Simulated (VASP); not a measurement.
# Ru3Au (Cmmm) in VASP: single point with PBE

Aim: the single point of Ru3Au with PBE.

Program: VASP 6.6.1. These are calculated values, not measurements. Logs are shortened: lines on timing, memory, paths and dates and some standing lists are left out, and cuts for length are marked.

## 1. The cell of the first run

The structure is orthorhombic, space group Cmmm (No. 65). The conventional cell has a = 3.218 Å, b = 4.082 Å, c = 8.653 Å, α = 90.00°, β = 90.00°, γ = 90.00°. Within 3.4 Å of Ru (site symmetry mm2) lie 10 Ru at 2.60 to 3.22 Å and 4 Au at 2.68 to 2.96 Å. Ru (site symmetry mmm) has 14 Ru at 2.60 to 3.22 Å within 3.4 Å. Au (site symmetry mmm) has 6 Au at 2.60 to 3.22 Å and 8 Ru at 2.68 to 2.96 Å within 3.4 Å.

## 2. Single point, PBE (Nb replaced by Ru, lengths x 0.948, strained)

The input, INCAR:

```
SYSTEM = Ru3Au
PREC = Accurate
ENCUT = 520
EDIFF = 1E-6
ISMEAR = 0
SIGMA = 0.1
LREAL = .False.
LASPH = .True.
NELM = 100
ALGO = Normal
ISIF = 2
LWAVE = .False.
LCHARG = .False.
GGA = PE
NBANDS = 34
```

The input, KPOINTS:

```
Automatic mesh
0
Gamma
  16 16 6
  0 0 0
```

The input, POSCAR:

```
Ru3Au
1.0
    1.6089996570     -2.0409588061      0.0000000000
    1.6089996570      2.0409588061      0.0000000000
    0.0000000000      0.0000000000      8.6526287137
Ru Au
3 1
Direct
    0.5000000000      0.5000000000      0.7518992300
    0.0000000000      0.0000000000      0.5000000000
    0.5000000000      0.5000000000      0.2481007700
    0.0000000000      0.0000000000      0.0000000000
```

Potentials or basis: VASP PAW PBE potentials, release 64 (Ru_pv, Au).

Command:

```
> cat potpaw_PBE.64/Ru_pv/POTCAR potpaw_PBE.64/Au/POTCAR > POTCAR
> mpirun -np 1 vasp_std > vasp.out
```

OUTCAR:

```text
SYSTEM = Ru3Au
   PREC = Accurate
   ENCUT = 520
   EDIFF = 1E-6
   ISMEAR = 0
   LREAL = .False.
   LASPH = .True.
   NELM = 100
   ISIF = 2
   GGA = PE

 ion  position               nearest neighbor table
   1  0.500  0.500  0.752-   4 2.68   4 2.68   2 2.71   2 2.71   4 2.96   4 2.96   2 2.99   2 2.99

   2  0.000  0.000  0.500-   1 2.71   3 2.71   1 2.71   3 2.71   1 2.99   3 2.99   1 2.99   3 2.99

   3  0.500  0.500  0.248-   4 2.68   4 2.68   2 2.71   2 2.71   4 2.96   4 2.96   2 2.99   2 2.99

   4  0.000  0.000  0.000-   1 2.68   3 2.68   1 2.68   3 2.68   1 2.96   3 2.96   1 2.96   3 2.96

  LATTYP: Found a base centered orthorhombic cell.
 ALAT       =     3.2179993140
 B/A-ratio  =     1.2684644134
 C/A-ratio  =     2.6888224233

  Lattice vectors:

 A1 = (   1.6089996570,  -2.0409588061,   0.0000000000)
 A2 = (   1.6089996570,   2.0409588061,   0.0000000000)
 A3 = (   0.0000000000,   0.0000000000,   8.6526287137)

Analysis of symmetry for initial positions (statically):
=====================================================================
 Subroutine PRICEL returns:
 Original cell was already a primitive cell.

 Routine SETGRP: Setting up the symmetry group for a
 base centered orthorhombic supercell.

 Subroutine GETGRP returns: Found  8 space group operations
 (whereof  8 operations were pure point group operations)
 out of a pool of  8 trial point group operations.

The static configuration has the point symmetry D_2h.

Analysis of symmetry for dynamics (positions and initial velocities):
=====================================================================
 Subroutine PRICEL returns:
 Original cell was already a primitive cell.

 Routine SETGRP: Setting up the symmetry group for a
 base centered orthorhombic supercell.

 Subroutine GETGRP returns: Found  8 space group operations
 (whereof  8 operations were pure point group operations)
 out of a pool of  8 trial point group operations.

The dynamic configuration has the point symmetry D_2h.

 Subroutine INISYM returns: Found  8 space group operations
 (whereof  8 operations are pure point group operations),
 and found     1 'primitive' translations

----------------------------------------------------------------------------------------

                                     Primitive cell

  volume of cell :      56.8288

[... 91 lines left out ...]
   NELM   =    100;   NELMIN=  2; NELMDL= -5     # of ELM steps
   EDIFF  = 0.1E-05   stopping-criterion for ELM
   LREAL  =      F    real-space projection
   EDIFFG = 0.1E-04   stopping-criterion for IOM
   NSW    =      0    number of steps for IOM
   IBRION =     -1    ionic relax: 0-MD 1-quasi-New 2-CG
   NFREE  =      0    steps in history (QN), initial steepest desc. (CG)
   ISIF   =      2    stress and relaxation
   ISYM   =      2    0-nonsym 1-usesym 2-fastsym
   POTIM  = 0.5000    time-step for ionic-motion
   TEBEG  =    0.0;   TEEND  =   0.0 temperature during run
   PSTRESS=    0.0 pullay stress
   NELECT =      53.0000    total number of electrons
   NUPDOWN=      -1.0000    fix difference up-down
   EMIN   =  10.00;   EMAX   =-10.00  energy-range for DOS
   EFERMI =   0.00;   METHOD = LEGACY
   ISMEAR =     0;   SIGMA  =   0.10  broadening in eV -4-tet -1-fermi 0-gaus
   EFERMI_NEDOS =   21; number of points for ismear=-14 and -15
   IALGO  =     38    algorithm
   IMIX   =      4    mixing-type and parameters
     AMIX     =   0.40;   BMIX     =  1.00
     AMIX_MAG =   1.60;   BMIX_MAG =  1.00
  volume/ion in A,a.u.               =      14.21        95.87
  Fermi-wavevector in a.u.,A,eV,Ry     =   1.599475  3.022569 34.808047  2.558319
  Thomas-Fermi vector in A             =   2.696762
   LORBIT       =      0    0 simple, 1 ext, 2 COOP (PROOUT), +10 PAW based schemes
   GGA     = PE    functional components
   LHFCALC =     F    Hartree Fock is set to
   AEXX    =    0.0000 exact exchange contribution
   IVDW    =     0    specifies the selected vdW correction
   LEPSILON=     F    determine dielectric tensor
   LRPA    =     F    only Hartree local field effects (RPA)
 non-spin polarized calculation
 Gauss-broadening in eV      SIGMA  =   0.10
  energy-cutoff  :      520.00
  volume of cell :       56.83
 maximum number of plane-waves:      1550
   NGX =  9   NGY =  9   NGZ = 33

 number of electron      53.0000011 magnetization

 Free energy of the ion-electron system (eV)
  ---------------------------------------------------
  ext. energy  EPLUGINS =         0.00000000
  ---------------------------------------------------
  free energy    TOTEN  =       -28.06524774 eV

  energy without entropy =      -28.02622423  energy(sigma->0) =      -28.04573599

 E-fermi :  12.3268     XC(G=0): -13.8248

 val. band max:       12.3266924489   @ k =   0.4375   0.0625   0.1667
 cond. band min:      12.3299987318   @ k =   0.3125   0.1875   0.1667
 fundamental gap:      0.0033062829
 Fermi energy:        12.3267683469

 k-point     1 :       0.0000    0.0000    0.0000
  band No.  band energies     occupation
      1     -30.8805      2.00000
      2     -30.5500      2.00000
      3     -30.3808      2.00000
      4     -30.3102      2.00000
      5     -30.2836      2.00000
      6     -30.2020      2.00000
[... 877 lines left out ...]
     33      14.4463      0.00000
     34      20.9695      0.00000

 [... further k-points ...]

------------------------ aborting loop because EDIFF is reached ----------------------------------------

  FORCE on cell =-STRESS in cart. coord.  units (eV):
  Direction    XX          YY          ZZ          XY          YZ          ZX
  --------------------------------------------------------------------------------------
  -------------------------------------------------------------------------------------
  Total       10.6759337      4.9278856      2.7569159      0.0000000      0.0000000      0.0000000
  in kB      300.9873179    138.9322101     77.7259161      0.0000000      0.0000000      0.0000000
  external PRESSURE =     172.5484814 kB  Pullay stress =       0.0000000 kB

 VOLUME and BASIS-vectors are now :
 -----------------------------------------------------------------------------
  energy-cutoff  :      520.00
  volume of cell :       56.83
      direct lattice vectors                 reciprocal lattice vectors
     1.608999657 -2.040958806  0.000000000     0.310752086 -0.244982897  0.000000000
     1.608999657  2.040958806  0.000000000     0.310752086  0.244982897  0.000000000
     0.000000000  0.000000000  8.652628714     0.000000000  0.000000000  0.115571814

 POSITION                                       TOTAL-FORCE (eV/Angst)
 -----------------------------------------------------------------------------------
      1.60900      0.00000      6.50590         0.000000      0.000000     -2.321951
      0.00000      0.00000      4.32631        -0.000000      0.000000      0.000000
      1.60900      0.00000      2.14672        -0.000000      0.000000      2.321951
      0.00000      0.00000      0.00000        -0.000000      0.000000      0.000000
 -----------------------------------------------------------------------------------
    total drift:                                0.000000      0.000000      0.000000

  FREE ENERGIE OF THE ION-ELECTRON SYSTEM (eV)
  ---------------------------------------------------
  free  energy   TOTEN  =       -28.0652477383 eV

  energy  without entropy=      -28.0262242342  energy(sigma->0) =      -28.04573599
```

stdout:

```text
POSCAR found type information on POSCAR RuAu
 POSCAR found :  2 types and       4 ions
 scaLAPACK will be used
 LDA part: xc-table for (Slater+PW92), standard interpolation
 POSCAR, INCAR and KPOINTS ok, starting setup
 FFT: planning ... GRIDC
 FFT: planning ... GRID_SOFT
 FFT: planning ... GRID
 WAVECAR not read
 entering main loop
```

Run time: 12 min. Hardware: 1 thread of Intel Xeon Platinum 8259CL at 2.50GHz (Skylake/Cascade Lake), shared host; peak memory 0.53 GiB.

Results:

```yaml
Free_energy: -28.0652 eV
Pressure: 17.3 GPa
Largest_force: 2.322 eV/Å
Band_gap_on_the_k_mesh: zero (an odd number of electrons rules out a gap without spin polarisation)
```

Forces in eV/Å, atoms in the order of the input:
```
Ru   0.000  0.000 -2.322
Ru   0.000  0.000  0.000
Ru   0.000  0.000  2.322
Au   0.000  0.000  0.000
```

Caveat: the cell differs from its parent crystal (Nb replaced by Ru, lengths x 0.948, strained); the stress differs along the axes, from 8 to 30 GPa; spin-orbit coupling is left out, which moves the levels of the heavy elements; forces of over 1 eV/Å act on the atoms, so gaps and moduli don't describe the material at rest.
